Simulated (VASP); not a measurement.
# TiS2 (P-3m1): band edges, masses and strain

Wanted: where the band edges of TiS2 lie, how heavy the carriers are and how strain moves the gap. The start is a cell from a database of measured crystal structures.

Method: PBE, no spin polarisation; plane waves and PAW (Ti_sv, S), in the first sound run; inputs show where later runs differ, in VASP 6.6.1.

The database entry behind the starting cell is an old determination (1949), so it need not match the best structure at ambient conditions.

### 1. The structure

It takes space group P-3m1 (No. 164, trigonal). Conventional cell: a = 3.412 Å, b = 3.412 Å, c = 5.695 Å, α = 90.00°, β = 90.00°, γ = 120.00°. Nearest to Ti lie 6 S at 2.43 Å. Nearest to S lie 3 Ti at 2.43 Å. Farther neighbours and most contacts between anions are not listed.

As a file:

```cif
data_structure
_symmetry_space_group_name_H-M 'P 1'
_symmetry_Int_Tables_number 1
_cell_length_a 3.4120
_cell_length_b 3.4120
_cell_length_c 5.6950
_cell_angle_alpha 90.000
_cell_angle_beta 90.000
_cell_angle_gamma 120.000
_cell_volume 57.42
loop_
_atom_site_label
_atom_site_type_symbol
_atom_site_fract_x
_atom_site_fract_y
_atom_site_fract_z
_atom_site_occupancy
Ti1 Ti 0.00000 0.00000 0.00000 1
S2 S 0.33333 0.66667 0.25000 1
S3 S 0.66667 0.33333 0.75000 1
```

### 2. Relaxation of the atoms

The cell is kept as given; the atoms are relaxed first, so that no residual force shifts the band edges.

The input, INCAR:

```
SYSTEM = TiS2
PREC = Accurate
ENCUT = 400
EDIFF = 1E-06
NELM = 100
ISMEAR = 0
SIGMA = 0.02
LREAL = .FALSE.
ALGO = Normal
GGA = PE
NBANDS = 18
LASPH = .TRUE.
LORBIT = 11
LWAVE = .FALSE.
LCHARG = .FALSE.
KPAR = 4
IBRION = 2
NSW = 40
ISIF = 2
EDIFFG = -0.005
```

The input, POSCAR:

```
TiS2
1.0
    3.4120001400      0.0000000000      0.0000000000
   -1.7060000700      2.9548787990      0.0000000000
    0.0000000000      0.0000000000      5.6950000000
Ti S
1 2
Direct
    0.0000000000      0.0000000000      0.0000000000
    0.3333333330      0.6666666670      0.2500000000
    0.6666666670      0.3333333330      0.7500000000
```

The input, KPOINTS:

```
Automatic mesh
0
Gamma
10 10 6
0 0 0
```

PAW data sets: Ti_sv and S (PBE family, release 64).

Command:

```console
$ mpirun -np 4 vasp_std
```

The log of the run:

```text
[banner, memory and clock lines left out]
running    4 mpi-ranks, on    1 nodes
 distrk:  each k-point on    1 cores,    4 groups
 distr:  one band on    1 cores,    1 groups

 POSCAR found type information on POSCAR TiS
 POSCAR found :  2 types and       3 ions
 LDA part: xc-table for (Slater+PW92), standard interpolation
 POSCAR, INCAR and KPOINTS ok, starting setup
 FFT: planning ... GRIDC
 FFT: planning ... GRID_SOFT
 FFT: planning ... GRID
 WAVECAR not read
 entering main loop
       N       E                     dE             d eps       ncg     rms          rms(c)
DAV:   1     0.185649989867E+03    0.18565E+03   -0.10240E+04  2592   0.112E+03
DAV:   2    -0.573737733735E+01   -0.19139E+03   -0.18625E+03  2844   0.316E+02
DAV:   3    -0.231805848178E+02   -0.17443E+02   -0.17172E+02  3692   0.942E+01
DAV:   4    -0.237435979377E+02   -0.56301E+00   -0.56223E+00  3400   0.160E+01
DAV:   5    -0.237639619827E+02   -0.20364E-01   -0.20359E-01  3906   0.272E+00    0.144E+01
DAV:   6    -0.210503780952E+02    0.27136E+01   -0.31067E+01  3106   0.466E+01    0.111E+01
DAV:   7    -0.202298156553E+02    0.82056E+00   -0.17431E+01  3238   0.311E+01    0.604E+00
DAV:   8    -0.199910013832E+02    0.23881E+00   -0.31922E+00  2898   0.147E+01    0.287E+00
DAV:   9    -0.199225361176E+02    0.68465E-01   -0.43460E-01  3042   0.525E+00    0.666E-01
DAV:  10    -0.199226297891E+02   -0.93672E-04   -0.19121E-02  3050   0.114E+00    0.407E-01
DAV:  11    -0.199254274772E+02   -0.27977E-02   -0.14679E-02  3890   0.861E-01    0.427E-01
DAV:  12    -0.199226935927E+02    0.27339E-02   -0.13334E-02  3654   0.823E-01    0.737E-02
DAV:  13    -0.199227971828E+02   -0.10359E-03   -0.46790E-04  2964   0.165E-01    0.741E-02
DAV:  14    -0.199227301866E+02    0.66996E-04   -0.24193E-04  3318   0.121E-01    0.138E-02
DAV:  15    -0.199227298981E+02    0.28843E-06   -0.73063E-06  2902   0.183E-02
   1 F= -.19922730E+02 E0= -.19922643E+02  d E =-.199227E+02
 curvature:   0.00 expect dE= 0.000E+00 dE for cont linesearch  0.000E+00
 trial: gam= 0.00000 g(F)=  0.158E-02 g(S)=  0.000E+00 ort = 0.000E+00 (trialstep = 0.100E+01)
 search vector abs. value=  0.158E-02
 bond charge predicted
       N       E                     dE             d eps       ncg     rms          rms(c)
DAV:   1    -0.199235815736E+02   -0.85139E-03   -0.81863E-02  2602   0.124E+00    0.152E-01
DAV:   2    -0.199238748695E+02   -0.29330E-03   -0.35252E-03  2870   0.388E-01    0.962E-02
DAV:   3    -0.199238452879E+02    0.29582E-04   -0.44001E-04  3476   0.170E-01    0.448E-02
DAV:   4    -0.199238337406E+02    0.11547E-04   -0.72217E-05  3190   0.622E-02    0.375E-02
DAV:   5    -0.199238337393E+02    0.12478E-08   -0.29686E-05  2874   0.365E-02    0.909E-03
DAV:   6    -0.199238333047E+02    0.43468E-06   -0.41083E-06  2832   0.141E-02
   2 F= -.19923833E+02 E0= -.19923761E+02  d E =-.110341E-02
 trial-energy change:   -0.001103  1 .order   -0.001100   -0.001575   -0.000625
 step:   1.6572(harm=  1.6572)  dis= 0.01022  next Energy=   -19.924035 (dE=-0.131E-02)
 bond charge predicted
       N       E                     dE             d eps       ncg     rms          rms(c)
DAV:   1    -0.199239375362E+02   -0.10380E-03   -0.35614E-02  2604   0.816E-01    0.995E-02
DAV:   2    -0.199240642233E+02   -0.12669E-03   -0.15240E-03  2868   0.254E-01    0.618E-02
DAV:   3    -0.199240534355E+02    0.10788E-04   -0.17189E-04  3520   0.107E-01    0.290E-02
DAV:   4    -0.199240491894E+02    0.42461E-05   -0.28670E-05  3178   0.391E-02    0.245E-02
DAV:   5    -0.199240494639E+02   -0.27449E-06   -0.12505E-05  2878   0.239E-02    0.585E-03
DAV:   6    -0.199240492590E+02    0.20486E-06   -0.15988E-06  1836   0.895E-03
   3 F= -.19924049E+02 E0= -.19923991E+02  d E =-.131936E-02
 curvature:  -0.83 expect dE=-0.776E-08 dE for cont linesearch -0.776E-08
 trial: gam=-0.00243 g(F)=  0.937E-08 g(S)=  0.000E+00 ort = 0.384E-05 (trialstep = 0.113E+01)
 search vector abs. value=  0.100E-09
 reached required accuracy - stopping structural energy minimisation
```

Run time: 14 s. Hardware: 4 MPI ranks of Intel Xeon Platinum 8559C (Emerald Rapids), shared host; peak memory 0.69 GiB.

Lines that name or quote the potential files are left out of all logs, and their timing lines are given in words.

From OUTCAR (step 2):

```text
ion  position               nearest neighbor table
   1  0.000  0.000  0.000-   2 2.43   3 2.43   3 2.43   2 2.43   3 2.43   2 2.43
   2  0.333  0.667  0.250-   1 2.43   1 2.43   1 2.43
   3  0.667  0.333  0.750-   1 2.43   1 2.43   1 2.43

  LATTYP: Found a hexagonal cell.
 ALAT       =     3.4120001400
 C/A-ratio  =     1.6691089585

 Subroutine GETGRP returns: Found 12 space group operations
 (whereof 12 operations were pure point group operations)

The static configuration has the point symmetry D_3d.

 Found     72 irreducible k-points:

   k-points           NKPTS =     72   k-points in BZ     NKDIM =     72   number of bands    NBANDS=     18

   dimension x,y,z NGX =    24 NGY =   24 NGZ =   40
   dimension x,y,z NGXF=    48 NGYF=   48 NGZF=   80

   ENCUT  =  400.0 eV  29.40 Ry    5.42 a.u.   5.56  5.56  9.29*2*pi/ulx,y,z

   NELECT =      24.0000    total number of electrons

 k-points in reciprocal lattice and weights: Automatic mesh
   0.00000000  0.00000000  0.00000000       0.002
   0.10000000  0.00000000  0.00000000       0.010
   0.20000000  0.00000000  0.00000000       0.010
   0.30000000  0.00000000  0.00000000       0.010
   0.40000000  0.00000000  0.00000000       0.010
   0.50000000  0.00000000  0.00000000       0.005
   0.10000000  0.10000000  0.00000000       0.010
   0.20000000  0.10000000  0.00000000       0.020
   0.30000000  0.10000000  0.00000000       0.020
[...]
0.40000000  0.20000000  0.50000000       0.010
   0.30000000  0.30000000  0.50000000       0.010

 average (electrostatic) potential at core
       1 -76.3594       2 -85.7228       3 -85.7228

 E-fermi :   5.4494

 k-point     1 :       0.0000    0.0000    0.0000
  band No.  band energies     occupation
    ...
      6      -6.6414      2.00000
      7       0.1017      2.00000
      8       2.6152      2.00000
      9       2.6152      2.00000
     10       5.3943      1.99990
     11       5.4890      0.00514
     12       5.4890      0.00514
     13       5.9019      0.00000
     14       5.9019      0.00000
     15       6.3497      0.00000
    ...

 k-point     2 :       0.1000    0.0000    0.0000
  band No.  band energies     occupation
    ...
      8       2.4048      2.00000
      9       2.6573      2.00000
     10       4.5714      2.00000
     11       4.9742      2.00000
     12       5.3832      2.00000
     13       6.0611      0.00000
     14       6.3699      0.00000
     15       6.5578      0.00000
     16       8.6726      0.00000
     17       8.8512      0.00000
    ...

 k-point     3 :       0.2000    0.0000    0.0000
  band No.  band energies     occupation
    ...
      8       1.9741      2.00000
      9       2.7522      2.00000
     10       3.1727      2.00000
     11       4.3985      2.00000
     12       5.0143      2.00000
     13       5.9519      0.00000
     14       6.7724      0.00000
     15       6.8865      0.00000
     16       8.6535      0.00000
     17       8.8448      0.00000
    ...

  Total        0.1365430      0.1365430      0.6588203      0.0000000      0.0000000      0.0000000
  in kB        3.8101100      3.8101100     18.3837938      0.0000000      0.0000000      0.0000000
  external PRESSURE =       8.6680046 kB  Pullay stress =       0.0000000 kB

  energy-cutoff  :      400.00
  volume of cell :       57.42
      direct lattice vectors                 reciprocal lattice vectors
     3.412000140  0.000000000  0.000000000     0.293083224  0.169211678  0.000000000
    -1.706000070  2.954878799  0.000000000     0.000000000  0.338423356  0.000000000
     0.000000000  0.000000000  5.695000000     0.000000000  0.000000000  0.175592625

 POSITION                                       TOTAL-FORCE (eV/Angst)
 -----------------------------------------------------------------------------------
      0.00000      0.00000      0.00000         0.000000      0.000000      0.000000
     -0.00000      1.96992      1.41353         0.000000      0.000000     -0.000312
      1.70600      0.98496      4.28147        -0.000000     -0.000000      0.000312
 -----------------------------------------------------------------------------------
    total drift:                                0.000000      0.000000     -0.000000

  FREE ENERGIE OF THE ION-ELECTRON SYSTEM (eV)
  ---------------------------------------------------
  free  energy   TOTEN  =       -19.9240492590 eV

  energy  without entropy=      -19.9239324420  energy(sigma->0) =      -19.92399085

 reached required accuracy - stopping structural energy minimisation

 total charge
# of ion       s       p       d       tot
------------------------------------------
    1        2.187   6.193   1.798  10.177
    2        1.356   2.375   0.000   3.731
    3        1.356   2.375   0.000   3.731
--------------------------------------------------
tot          4.898  10.943   1.798  17.639

[... 3 further parts left out ...]
```

CONTCAR:

```
TiS2
   1.00000000000000
     3.4120001400000000    0.0000000000000000    0.0000000000000000
    -1.7060000700000000    2.9548787989999998    0.0000000000000000
     0.0000000000000000    0.0000000000000000    5.6950000000000003
  Ti              S
     1     2
Direct
     0.0000000000000000    0.0000000000000000    0.0000000000000000
     0.3333333329999988    0.6666666670000012    0.2482062138448048
     0.6666666670000012    0.3333333329999988    0.7517937861551952
```

This run has no spin polarisation, although Ti can carry a moment. The run keeps the 12 symmetry operations of its start, so it cannot find a distortion of lower symmetry.

Relaxation path:

```tsv
step	energy less that of the first step (eV)	largest force (eV/Å)
1	0.0000	0.1278
2	-0.0011	0.0507
3	-0.0013	0.0003
```

The atoms that moved most (Å):

```tsv
atom	dx	dy	dz	length
S3	0.000	0.000	0.010	0.010
S2	0.000	0.000	-0.010	0.010
```

Final coordinates:

```
Ti S
1.0
     3.41200    0.00000    0.00000
    -1.70600    2.95488    0.00000
     0.00000    0.00000    5.69500
Ti S
1 2
Direct
  0.00000 0.00000 0.00000
  0.33333 0.66667 0.24821
  0.66667 0.33333 0.75179
```

This step gave:

```yaml
scf_cycles: 27
electrons: 24
bands: 18
irreducible_k_points: 72
symmetry_operations: 12
free_energy_toten: -19.92 eV
energy_at_zero_smearing: -19.92 eV
fermi_energy: 5.449 eV
pressure: 0.8668 GPa
metallic: yes
```

The relaxation ends 0.4 meV an atom lower, with a largest force of 3.1e-4 eV/Å.

### 3. Bands on a dense mesh

A dense even mesh and a path are solved together, since either alone can miss a band edge.

INCAR: that of step 2 with these lines changed.

```diff
@@ -10,3 +10,3 @@
 GGA = PE
-NBANDS = 18
+NBANDS = 25
 LASPH = .TRUE.
@@ -16,5 +16,2 @@
 KPAR = 4
-IBRION = 2
-NSW = 40
 ISIF = 2
-EDIFFG = -0.005
```

The input, POSCAR:

```
TiS2
1.0
    3.4120001400      0.0000000000      0.0000000000
   -1.7060000700      2.9548787990      0.0000000000
    0.0000000000      0.0000000000      5.6950000000
Ti S
1 2
Direct
    0.0000000000      0.0000000000      0.0000000000
    0.3333333330      0.6666666670      0.2482062138
    0.6666666670      0.3333333330      0.7517937862
```

The input, KPOINTS:

```
Automatic mesh
0
Gamma
14 14 8
0 0 0
```

The input, KPOINTS_OPT:

```
Line mode
24
Line-mode
Reciprocal
  0.00000000   0.00000000   0.00000000 GAMMA
  0.50000000   0.00000000   0.00000000 M

  0.50000000   0.00000000   0.00000000 M
  0.33333333   0.33333333   0.00000000 K

  0.33333333   0.33333333   0.00000000 K
  0.00000000   0.00000000   0.00000000 GAMMA

  0.00000000   0.00000000   0.00000000 GAMMA
  0.00000000   0.00000000   0.50000000 A

  0.00000000   0.00000000   0.50000000 A
  0.50000000   0.00000000   0.50000000 L

  0.50000000   0.00000000   0.50000000 L
  0.33333333   0.33333333   0.50000000 H

  0.33333333   0.33333333   0.50000000 H
  0.00000000   0.00000000   0.50000000 A

  0.50000000   0.00000000   0.50000000 L
  0.50000000   0.00000000   0.00000000 M

  0.33333333   0.33333333   0.00000000 K
  0.33333333   0.33333333   0.50000000 H
```

Command:

```console
$ mpirun -np 4 vasp_std
```

The log of the run:

```text
[... set-up lines as in an earlier step ...]
 entering main loop
       N       E                     dE             d eps       ncg     rms          rms(c)
DAV:   1     0.184615962639E+03    0.18462E+03   -0.94946E+03  8408   0.805E+02
DAV:   2    -0.806533003604E+01   -0.19268E+03   -0.18220E+03  9328   0.247E+02
DAV:   3    -0.232346474651E+02   -0.15169E+02   -0.14975E+02 11102   0.730E+01
DAV:   4    -0.237346824021E+02   -0.50003E+00   -0.49860E+00 10735   0.126E+01
DAV:   5    -0.237472307387E+02   -0.12548E-01   -0.12546E-01 11086   0.190E+00    0.145E+01
DAV:   6    -0.210170844465E+02    0.27301E+01   -0.22283E+01  8747   0.335E+01    0.107E+01
DAV:   7    -0.202337094742E+02    0.78337E+00   -0.15541E+01  9379   0.221E+01    0.611E+00
DAV:   8    -0.200034878587E+02    0.23022E+00   -0.29017E+00  9347   0.105E+01    0.291E+00
DAV:   9    -0.199274424631E+02    0.76045E-01   -0.73805E-01 10026   0.514E+00    0.732E-01
DAV:  10    -0.199268711909E+02    0.57127E-03   -0.51175E-02 10389   0.132E+00    0.392E-01
DAV:  11    -0.199259433395E+02    0.92785E-03   -0.35055E-03 10024   0.372E-01    0.201E-01
DAV:  12    -0.199255949147E+02    0.34842E-03   -0.13234E-03 10946   0.192E-01    0.618E-02
DAV:  13    -0.199256360015E+02   -0.41087E-04   -0.95720E-05  9151   0.681E-02    0.231E-02
DAV:  14    -0.199256281003E+02    0.79012E-05   -0.44969E-05 11986   0.365E-02    0.130E-02
DAV:  15    -0.199256287008E+02   -0.60052E-06   -0.25457E-06  9089   0.101E-02
   1 F= -.19925629E+02 E0= -.19925589E+02  d E =-.789301E-04
 Start KPOINTS_OPT (optional k-point list driver)
k-point batch [1-168\216]
       N       E                     dE             ncg
DAV:   1    -0.114657297483E+05   -0.96454E+05     8424
DAV:   2    -0.428937885677E+05   -0.31428E+05     9131
DAV:   3    -0.453379935981E+05   -0.24442E+04    11398
DAV:   4    -0.454187070778E+05   -0.80713E+02    10055
DAV:   5    -0.454209997985E+05   -0.22927E+01    10855
DAV:   6    -0.454210687555E+05   -0.68957E-01    10514
DAV:   7    -0.454210713565E+05   -0.26010E-02    10760
DAV:   8    -0.454210714694E+05   -0.11291E-03     9351
DAV:   9    -0.454210714741E+05   -0.46952E-05     7821
DAV:  10    -0.454210714746E+05   -0.50150E-06     5886
k-point batch [169-216\216]
       N       E                     dE             ncg
DAV:   1     0.524521241540E+05   -0.42024E+05     2408
DAV:   2     0.436824743888E+05   -0.87696E+04     2737
DAV:   3     0.430145582860E+05   -0.66792E+03     3186
DAV:   4     0.429950014032E+05   -0.19557E+02     2907
DAV:   5     0.429944492989E+05   -0.55210E+00     2981
DAV:   6     0.429944303110E+05   -0.18988E-01     2962
DAV:   7     0.429944295934E+05   -0.71764E-03     3086
DAV:   8     0.429944295622E+05   -0.31221E-04     2696
DAV:   9     0.429944295609E+05   -0.13074E-05     2315
DAV:  10     0.429944295607E+05   -0.13576E-06     1626
```

It took 31 s on 4 MPI ranks; peak memory 1.3 GiB.

Parts of OUTCAR (step 3):

```text
The static configuration has the point symmetry D_3d.

 Found    168 irreducible k-points:

   k-points           NKPTS =    168   k-points in BZ     NKDIM =    168   number of bands    NBANDS=     25

   NELECT =      24.0000    total number of electrons

 E-fermi :   5.4289

 k-point     1 :       0.0000    0.0000    0.0000
  band No.  band energies     occupation
    ...
      6      -6.6418      2.00000
      7       0.1013      2.00000
      8       2.6153      2.00000
      9       2.6153      2.00000
     10       5.3937      1.98731
     11       5.4886      0.00002
     12       5.4886      0.00002
     13       5.9026      0.00000
     14       5.9026      0.00000
     15       6.3505      0.00000
    ...

 k-point     2 :       0.0714    0.0000    0.0000
  band No.  band energies     occupation
    ...
      8       2.5016      2.00000
      9       2.6374      2.00000
     10       4.9284      2.00000
     11       5.1557      2.00000
     12       5.3996      1.96166
     13       6.0544      0.00000
     14       6.2127      0.00000
     15       6.4646      0.00000
     16       8.7561      0.00000
     17       8.8717      0.00000
    ...

  Total        0.1379479      0.1379479      0.6549398      0.0000000     -0.0000000      0.0000000
  in kB        3.8493144      3.8493144     18.2755113      0.0000000     -0.0000000      0.0000000
  external PRESSURE =       8.6580467 kB  Pullay stress =       0.0000000 kB

 POSITION                                       TOTAL-FORCE (eV/Angst)
 -----------------------------------------------------------------------------------
      0.00000      0.00000      0.00000        -0.000000      0.000000      0.000000
     -0.00000      1.96992      1.41353        -0.000000     -0.000000     -0.003885
      1.70600      0.98496      4.28147         0.000000      0.000000      0.003885
 -----------------------------------------------------------------------------------
    total drift:                                0.000000     -0.000000     -0.000000

  FREE ENERGIE OF THE ION-ELECTRON SYSTEM (eV)
  ---------------------------------------------------
  free  energy   TOTEN  =       -19.9256287008 eV

  energy  without entropy=      -19.9255497707  energy(sigma->0) =      -19.92558924

[... 6 parts as in an earlier step ...]

[... 7 further parts left out ...]
```

Numbers from this step:

- SCF cycles: 15
- bands: 25
- irreducible k-points: 168
- free energy (TOTEN): -19.93 eV
- Fermi energy: 5.429 eV
- pressure: 0.8658 GPa

The electronic bands at the labelled points (eV, zero at the Fermi level; # counts the bands kept):

```tsv
point	#3	#4	#5	#6	#7	#8	#9	#10
Γ	-2.81	-0.03	0.06	0.06	0.47	0.47	0.92	3.47
0.52 of the way	-3.04	-2.63	-1.29	-0.87	0.43	1.45	1.64	3.40
M	-2.91	-2.66	-2.63	-1.60	0.22	1.50	1.90	3.70
0.52 of the way	-3.02	-2.87	-2.62	-2.26	0.92	1.57	1.82	3.12
K	-4.11	-2.64	-2.64	-2.34	1.12	1.77	1.77	2.97
0.48 of the way	-3.42	-2.67	-2.10	-0.99	0.72	1.55	1.75	2.81
Γ	-2.81	-0.03	0.06	0.06	0.47	0.47	0.92	3.47
0.52 of the way	-2.79	-1.24	-0.03	-0.03	0.47	0.47	1.35	3.63
A	-2.77	-2.40	-0.11	-0.11	0.46	0.46	1.50	3.76
0.48 of the way	-2.66	-2.58	-1.32	-1.19	0.46	1.49	1.96	2.87
L	-2.83	-2.81	-1.28	-1.27	-0.04	1.50	1.87	3.37
0.52 of the way	-2.97	-2.95	-2.20	-1.69	0.63	1.57	1.69	3.16
H	-3.83	-3.01	-2.21	-2.21	1.14	1.47	1.47	3.63
0.52 of the way	-2.79	-2.34	-1.99	-1.28	0.88	1.22	2.00	3.02
A	-2.77	-2.40	-0.11	-0.11	0.46	0.46	1.50	3.76
jump to L	-2.83	-2.81	-1.28	-1.27	-0.04	1.50	1.87	3.37
0.48 of the way	-2.89	-2.76	-1.84	-1.42	0.12	1.50	1.89	3.58
M	-2.91	-2.66	-2.63	-1.60	0.22	1.50	1.90	3.70
jump to K	-4.11	-2.64	-2.64	-2.34	1.12	1.77	1.77	2.97
0.52 of the way	-4.09	-2.65	-2.40	-2.40	1.14	1.59	1.59	3.32
H	-3.83	-3.01	-2.21	-2.21	1.14	1.47	1.47	3.63
```

Of the projections kept (Ti, S), the largest for each band there; the rest of the weight can lie on other orbitals:

```tsv
point	#3	#4	#5	#6	#7	#8	#9	#10
Γ	Ti 0.54	S 0.98	S 0.97	S 0.97	Ti 0.99	Ti 0.99	Ti 0.93	Ti 0.61
M	S 0.57	Ti 0.50	S 0.92	S 0.92	Ti 0.83	Ti 1.00	Ti 0.96	Ti 0.84
K	S 0.66	S 0.71	S 0.71	S 0.88	Ti 0.97	Ti 0.86	Ti 0.86	Ti 0.87
Γ	Ti 0.54	S 0.98	S 0.97	S 0.97	Ti 0.99	Ti 0.99	Ti 0.93	Ti 0.61
A	Ti 0.55	S 0.97	S 0.97	S 0.97	Ti 0.99	Ti 0.99	Ti 0.81	Ti 0.59
L	S 0.53	S 0.60	S 0.91	S 0.92	Ti 0.91	Ti 1.00	Ti 0.96	Ti 0.72
```

Of the bands kept, 3 cross the Fermi level on this path.

(Continued in part 2 of 3.)

[Lines on the potential files, build, host, timing and source positions are cut from VASP's logs without a mark.]

[Logs are printed without paths, hosts, clocks, repeated set-up lines and the standing remarks that a program may print on its own settings, such as how far it seeks lower states.]

[Hosts, paths, dates, database ids (printed as entryN), source tags and the programs' standing remarks are cut or masked in the printed files.]

[In band tables of VASP the shares of atoms and orbitals are scaled to a sum of 1 inside the atoms' spheres.]

[Gaps and slopes under strain along one axis are those of the sampled path and mesh points; where strain splits equal valleys, another of them can be the edge.]
